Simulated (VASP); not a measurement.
# CoSi4W2 in VASP: single point with PBEsol

Aim: the single point of CoSi4W2 with PBEsol.

All numbers are computed with VASP 6.6.1; they aren't measurements. Logs are shortened: lines on timing, memory, paths and dates and some standing lists are left out, and cuts for length are marked.

**1. The cell of the first run**

The cell holds a slab with vacuum, 7 atoms: a = 3.202 Å, b = 3.202 Å, c = 25.495 Å, α = 90.00°, β = 90.00°, γ = 90.00°.

**2. Single point, PBEsol, collinear spin, ferromagnetic start**

Contents of INCAR:

```
PREC = Accurate
ENCUT = 520
EDIFF = 1E-6
ISMEAR = 0
SIGMA = 0.1
LREAL = F
LASPH = T
NELM = 150
ALGO = Fast
ISIF = 2
LWAVE = F
LCHARG = T
ISPIN = 2
MAGMOM = 0 0 0 0 0 0 3
LORBIT = 11
LMAXMIX = 4
LDIPOL = T
IDIPOL = 3
DIPOL = 0.5 0.5 0.485
GGA = PS
LELF = T
LVHAR = T
LVACPOTAV = T
NBANDS = 40
```

Contents of KPOINTS:

```
regular mesh
0
Gamma
  9 9 1
```

Contents of POSCAR:

```
CoSi4W2
1.0
    3.2024995621      0.0000000000      0.0000000000
    0.0000000000      3.2024995621      0.0000000000
    0.0000000000      0.0000000000     25.4948902205
Si W Co
4 2 1
Direct
    0.0000000000      0.0000000000      0.3334001412
    0.0000000000      0.0000000000      0.4348723945
    0.5000000000      0.5000000000      0.4847105554
    0.5000000000      0.5000000000      0.5847069648
    0.5000000000      0.5000000000      0.3841362679
    0.0000000000      0.0000000000      0.5357448248
    0.0000000000      0.5000000000      0.6382774451
```

Potentials or basis: VASP PAW PBE potentials, release 64 (Si, W_sv, Co).

On the command line:

```console
$ cat potpaw_PBE.64/Si/POTCAR potpaw_PBE.64/W_sv/POTCAR potpaw_PBE.64/Co/POTCAR > POTCAR
$ mpirun -np 1 vasp_std > vasp.out
```

OUTCAR:

```text
PREC = Accurate
   ENCUT = 520
   EDIFF = 1E-6
   ISMEAR = 0
   LREAL = F
   LASPH = T
   NELM = 150
   ISIF = 2
   ISPIN = 2
   LORBIT = 11
   GGA = PS

 ion  position               nearest neighbor table
   1  0.000  0.000  0.333-   2 2.59   5 2.61   5 2.61   5 2.61   5 2.61
   2  0.000  0.000  0.435-   6 2.57   1 2.59   3 2.60   3 2.60   3 2.60   3 2.60   5 2.61   5 2.61
                             5 2.61   5 2.61
   3  0.500  0.500  0.485-   4 2.55   5 2.56   2 2.60   2 2.60   2 2.60   2 2.60   6 2.61   6 2.61
                             6 2.61   6 2.61
   4  0.500  0.500  0.585-   7 2.10   7 2.10   3 2.55   6 2.59   6 2.59   6 2.59   6 2.59
   5  0.500  0.500  0.384-   3 2.56   2 2.61   2 2.61   2 2.61   2 2.61   1 2.61   1 2.61   1 2.61
                             1 2.61
   6  0.000  0.000  0.536-   2 2.57   4 2.59   4 2.59   4 2.59   4 2.59   3 2.61   3 2.61   3 2.61
                             3 2.61   7 3.07   7 3.07
   7  0.000  0.500  0.638-   4 2.10   4 2.10   6 3.07   6 3.07

  LATTYP: Found a simple tetragonal cell.
 ALAT       =     3.2024995621
 C/A-ratio  =     7.9609348030

  Lattice vectors:

 A1 = (   3.2024995621,   0.0000000000,   0.0000000000)
 A2 = (   0.0000000000,   3.2024995621,   0.0000000000)
 A3 = (   0.0000000000,   0.0000000000,  25.4948902205)

Analysis of symmetry for initial positions (statically):
=====================================================================
 Subroutine PRICEL returns:
 Original cell was already a primitive cell.

 Routine SETGRP: Setting up the symmetry group for a
 simple tetragonal supercell.

 Subroutine GETGRP returns: Found  4 space group operations
 (whereof  4 operations were pure point group operations)
 out of a pool of 16 trial point group operations.

The static configuration has the point symmetry C_2v.

Analysis of symmetry for dynamics (positions and initial velocities):
=====================================================================
 Subroutine PRICEL returns:
 Original cell was already a primitive cell.

 Routine SETGRP: Setting up the symmetry group for a
 simple tetragonal supercell.

 Subroutine GETGRP returns: Found  4 space group operations
 (whereof  4 operations were pure point group operations)
 out of a pool of 16 trial point group operations.

The dynamic configuration has the point symmetry C_2v.

Analysis of structural, dynamic, and magnetic symmetry:
=====================================================================
 Subroutine PRICEL returns:
[... 165 lines left out ...]
  ext. energy  EPLUGINS =         0.00000000
  ---------------------------------------------------
  free energy    TOTEN  =       -56.47302092 eV

  energy without entropy =      -56.44427782  energy(sigma->0) =      -56.45864937

 E-fermi :   1.1480     XC(G=0):  -5.3036

 val. band max:        1.1408870500   @ k =   0.2222   0.0000   0.0000
 cond. band min:       1.1751451776   @ k =   0.4444   0.3333   0.0000
 fundamental gap:      0.0342581276
 Fermi energy:         1.1480247330

 spin component 1

 k-point     1 :       0.0000    0.0000    0.0000
  band No.  band energies     occupation
      1     -72.5919      1.00000
      2     -72.5049      1.00000
      3     -36.8673      1.00000
      4     -36.8550      1.00000
      5     -36.7708      1.00000
      6     -36.7707      1.00000
[... 973 lines left out ...]
     37       6.0746      0.00000
     38       6.3991      0.00000

 [... further k-points ...]

 spin component 2

 k-point     1 :       0.0000    0.0000    0.0000
  band No.  band energies     occupation
      1     -72.5795      1.00000
      2     -72.5091      1.00000
      3     -36.8468      1.00000
      4     -36.8344      1.00000
      5     -36.7745      1.00000
      6     -36.7622      1.00000
[... 973 lines left out ...]
     37       6.1438      0.00000
     38       6.4441      0.00000

 [... further k-points ...]

 [bands above 38 left out]

------------------------ aborting loop because EDIFF is reached ----------------------------------------

  FORCE on cell =-STRESS in cart. coord.  units (eV):
  Direction    XX          YY          ZZ          XY          YZ          ZX
  --------------------------------------------------------------------------------------
  -------------------------------------------------------------------------------------
  Total        0.6358147     -4.2747804     -0.4841634      0.0000000      0.0000000      0.0000000
  in kB        3.8959182    -26.1934731     -2.9666833      0.0000000      0.0000000      0.0000000
  external PRESSURE =      -8.4214127 kB  Pullay stress =       0.0000000 kB

 VOLUME and BASIS-vectors are now :
 -----------------------------------------------------------------------------
  energy-cutoff  :      520.00
  volume of cell :      261.48
      direct lattice vectors                 reciprocal lattice vectors
     3.202499562  0.000000000  0.000000000     0.312256093  0.000000000  0.000000000
     0.000000000  3.202499562  0.000000000     0.000000000  0.312256093  0.000000000
     0.000000000  0.000000000 25.494890221     0.000000000  0.000000000  0.039223546

 POSITION                                       TOTAL-FORCE (eV/Angst)
 -----------------------------------------------------------------------------------
      0.00000      0.00000      8.50000         0.000000      0.000000      0.228029
      0.00000      0.00000     11.08702         0.000000      0.000000     -0.263458
      1.60125      1.60125     12.35764         0.000000      0.000000     -0.008197
      1.60125      1.60125     14.90704         0.000000      0.000000     -0.034431
      1.60125      1.60125      9.79351         0.000000      0.000000      0.027189
      0.00000      0.00000     13.65876         0.000000      0.000000     -0.017465
      0.00000      1.60125     16.27281         0.000000      0.000000      0.068333
 -----------------------------------------------------------------------------------
    total drift:                                0.000000      0.000000     -0.000551

  FREE ENERGIE OF THE ION-ELECTRON SYSTEM (eV)
  ---------------------------------------------------
  free  energy   TOTEN  =       -56.4730209216 eV

  energy  without entropy=      -56.4442778245  energy(sigma->0) =      -56.45864937

 vacuum level on the upper side and lower side of the slab         5.418         5.757

 total charge

# of ion       s       p       d       tot
------------------------------------------
    1        0.832   0.788   0.000   1.620
    2        0.735   0.900   0.000   1.635
    3        0.732   0.900   0.000   1.632
    4        0.779   0.941   0.000   1.720
    5        2.318   6.272   3.601  12.190
    6        2.320   6.293   3.580  12.193
    7        0.407   0.303   7.503   8.213
--------------------------------------------------
tot          8.123  16.395  14.684  39.203

 magnetization (x)

# of ion       s       p       d       tot
------------------------------------------
    1       -0.000  -0.001   0.000  -0.002
    2       -0.001  -0.001   0.000  -0.002
    3        0.001  -0.001   0.000  -0.000
    4       -0.001  -0.015   0.000  -0.015
    5        0.000  -0.001  -0.009  -0.009
    6        0.000  -0.001   0.028   0.027
    7        0.010   0.007   0.733   0.751
--------------------------------------------------
tot          0.010  -0.013   0.752   0.749
```

OSZICAR:

```text
N       E                     dE             d eps       ncg     rms          rms(c)
DAV:   1     0.426112583490E+03    0.42611E+03   -0.26969E+04  4760   0.116E+03
DAV:   2    -0.350647299618E+02   -0.46118E+03   -0.44210E+03  4584   0.317E+02
DAV:   3    -0.615961847236E+02   -0.26531E+02   -0.25351E+02  5072   0.798E+01
[... 33 lines left out ...]
RMM:  37    -0.564727996994E+02   -0.57162E-04   -0.90787E-06  4672   0.119E-02    0.313E-02
RMM:  38    -0.564729294594E+02   -0.12976E-03   -0.11584E-05  4823   0.129E-02    0.195E-02
RMM:  39    -0.564729953948E+02   -0.65935E-04   -0.57510E-06  4333   0.907E-03    0.112E-02
RMM:  40    -0.564730177864E+02   -0.22392E-04   -0.35867E-06  4035   0.580E-03    0.729E-03
RMM:  41    -0.564730212112E+02   -0.34249E-05   -0.11153E-06  3667   0.375E-03    0.374E-03
RMM:  42    -0.564730209216E+02    0.28961E-06   -0.58387E-07  3315   0.262E-03
   1 F= -.56473021E+02 E0= -.56458649E+02  d E =-.287431E-01  mag=     0.7881
```

stdout:

```text
POSCAR found type information on POSCAR SiW Co
 POSCAR found :  3 types and       7 ions
 scaLAPACK will be used
 -----------------------------------------------------------------------------
|                                                                             |
[... 23 lines left out ...]
|     field-free region was found. Please increase the size of  your cell     |
|     in the dimension of the dipole correction to obtain accurate            |
|     workfunction values.                                                    |
|                                                                             |
 -----------------------------------------------------------------------------
```

It took 30 min on 1 thread of Oxide Virtual Turin-like, shared host; peak memory 0.64 GiB.

Results:

```yaml
Free_energy: -56.4730 eV
Largest_force: 0.263 eV/Å
Net_moment: 0.79 μB per cell
Site_moments: Si -0.00, -0.01 (each value once); W -0.01, +0.03; Co +0.75 μB
Valence_electrons_inside_the_program's_atomic_spheres: Si 1.62, 1.64, 1.63, 1.72; W 12.19; Co 8.21
```

Forces on the atoms (eV/Å):
```
Si   0.000  0.000  0.228
Si   0.000  0.000 -0.263
Si   0.000  0.000 -0.008
Si   0.000  0.000 -0.034
W    0.000  0.000  0.027
W    0.000  0.000 -0.017
Co   0.000  0.000  0.068
```

Levels at points of the mesh, in eV from the Fermi level:
Spin up:
```tsv
k point	band 24	band 25	band 26	band 27	band 28	band 29	band 30	band 31
(0.00, 0.00, 0.00)	-0.63	-0.38	-0.30	0.81	0.87	0.97	1.22	1.32
```
Spin down:
| k point | band 24 | band 25 | band 26 | band 27 | band 28 | band 29 |
| --- | --- | --- | --- | --- | --- | --- |
| (0.00, 0.00, 0.00) | -0.06 | -0.05 | -0.03 | 0.84 | 0.88 | 0.96 |

Caveat: the PAW data sets were made with another functional, which shifts forces and pressure a little; spin-orbit coupling is left out, which moves the levels of the heavy elements.
